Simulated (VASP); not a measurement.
A run of VASP 6.6.1:

INCAR

```
SYSTEM = TiZn3
PREC     = Accurate       ! precision mode
ENCUT    = 600            ! plane-wave cutoff, eV
EDIFF    = 1E-6           ! SCF threshold, eV
ISMEAR   = -1             ! smearing method
SIGMA    = 0.05           ! smearing width, eV
LREAL    = .False.        ! projectors in reciprocal space
LASPH    = .True.         ! aspherical terms in the spheres
NELM     = 80             ! most SCF steps
ALGO     = Fast           ! electronic algorithm
ISIF     = 3              ! what is computed and relaxed
LWAVE    = .False.        ! write WAVECAR
LCHARG   = .False.        ! write CHGCAR
GGA      = PE             ! functional
IBRION   = 2              ! ionic algorithm
NSW      = 60             ! ionic steps
EDIFFG   = -0.01          ! ionic threshold
```

KPOINTS

```
Automatic mesh
0
Gamma
  5 5 5
  0 0 0
```

POSCAR

```
TiZn3
1.0
    3.8808332200      0.0000000000      0.0000000000
    0.0000000000      3.8808332200      0.0000000000
    0.0000000000      0.0000000000      3.8808332200
Zn Ti
3 1
Direct
    0.5000000000      0.0000000000      0.5000000000
    0.5000000000      0.5000000000      0.0000000000
    0.0000000000      0.5000000000      0.5000000000
    0.0000000000      0.0000000000      0.0000000000
```

Potentials or basis: VASP PAW PBE potentials, release 64 (Zn, Ti_sv).

Command:

```sh
$ cat potpaw_PBE.64/Zn/POTCAR potpaw_PBE.64/Ti_sv/POTCAR > POTCAR
$ mpirun -np 1 vasp_std > vasp.out
```

Hardware: 1 thread of Intel(R) Xeon(R) Platinum 8175M CPU @ 2.50GHz (Skylake/Cascade Lake), on a shared host.

Problem. Estimate the wall time of this run.

Solution. Wall time 3.4 min on 1 thread of Intel(R) Xeon(R) Platinum 8175M CPU @ 2.50GHz (Skylake/Cascade Lake), on a shared host, peak memory 0.19 GiB. Counts: scf iterations 138, k points 10, ion steps 3.
